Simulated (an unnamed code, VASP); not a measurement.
# Two plane-wave programs on CdAg

```
CELL_PARAMETERS angstrom
4.75954 0.00000 0.00000
0.00000 1.47540 2.70022
0.00000 -1.47540 2.70022
ATOMIC_POSITIONS crystal
Cd 0.50000 0.66056 0.66056
Ag 0.00000 0.33944 0.33944
```

The cell comes from a database or a generator and needn't be the stable form of this composition.

Alike in both runs: task single point; functional LDA; k mesh 4 × 8 × 8; occupations gaussian, width 0.1 eV; no spin polarisation.

```csv
,VASP,unnamed code
version,VASP 6.6.1,unnamed code
potentials or method,"VASP PAW LDA potentials, release 64 (Cd, Ag)","scalar-relativistic, plane waves, PAW"
plane-wave cutoff (eV),520,420
valence electrons in the cell,23,39
```

```csv
,VASP,unnamed code,unnamed code less VASP
gap on the k mesh at the Fermi level (eV),none,none,-
pressure (GPa),-6.5,-7.1,-0.53
largest component of the traceless stress (GPa),0.38,0.33,-0.051
rms of the force components (eV/Å),0.018,0.020,+0.0015
```

Atom by atom the forces differ by 0.001 eV/Å (rms over components). A gap of «none» marks a metal or a gap that the smearing closes. The two sets of potentials don't hold the same shells in valence.
